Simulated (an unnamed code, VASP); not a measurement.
## Mg3Fe: VASP beside the unnamed code

```xyz
4
Lattice="2.9334 0.0000 0.0000 0.0000 4.6696 0.0000 0.0000 0.0000 5.1488" Properties=species:S:1:pos:R:3 pbc="T T T"
Fe    0.0000    0.0000    0.8177
Mg    0.0000    2.3348    4.4169
Mg    1.4667    2.3348    1.6485
Mg    1.4667    0.0000    3.4146
```

The cell comes from a database or a generator and needn't be the stable form of this composition.

Alike in both runs: task relaxation of cell and atoms; functional PBE; k mesh 7 × 5 × 4; occupations fermi-dirac, width 0.05 eV; collinear spin, ferromagnetic start; Hubbard terms Fe d U = 3 eV.

```csv
,VASP,unnamed code
version,VASP 6.6.1,unnamed code
potentials or method,"VASP PAW PBE potentials, release 64 (Fe, Mg)",unnamed-code PAW
plane-wave cutoff (eV),600,420
valence electrons in the cell,14,46
```

VASP gave:

- gap on the k mesh at the Fermi level, each at its own relaxed structure (eV): none
- net moment per atom (μB): 0.74
- size of the moment on the site where the two differ most (μB): 3.05
- relaxed volume (Å³/atom): 19.83
- relaxed cell length with the largest relative difference (Å): 4.900
- energy change over the relaxation (meV/atom): -47

Problem. What did the unnamed code give for the same quantities?

Solution. gap on the k mesh at the Fermi level, each at its own relaxed structure (eV): none; net moment per atom (μB): 0.73; size of the moment on the site where the two differ most (μB): 2.96; relaxed volume (Å³/atom): 19.92; relaxed cell length with the largest relative difference (Å): 4.914; energy change over the relaxation (meV/atom): -57.

Site moments also hang on the region over which each program counts them. The programs project onto different local orbitals, so the same U acts differently. A gap of «none» marks a metal or a gap that the smearing closes. The two sets of potentials don't hold the same shells in valence.

Caveats: the U is typed as a test and isn't derived for this compound; the magnetic or orbital state may not be the lowest (unnamed code); the plane-wave basis is chosen anew once the cell has moved, so the energies of steps on either side of that aren't comparable (unnamed code). The state reached can hang on the start; a lower one may exist.

Time and hardware:

- unnamed code: 5.0 min of wall time on 2 threads of an Arm Neoverse V1, started by `dft run input.yaml --threads 2 --pin off --max-ram 5632MiB --backend cpu --events-out ev --progress --plain --runs-dir out`.

Each time is that of a single run on a shared host, so it is rough. The unnamed code's time covers its whole relaxation, of 13 steps. The unnamed code was a development build.
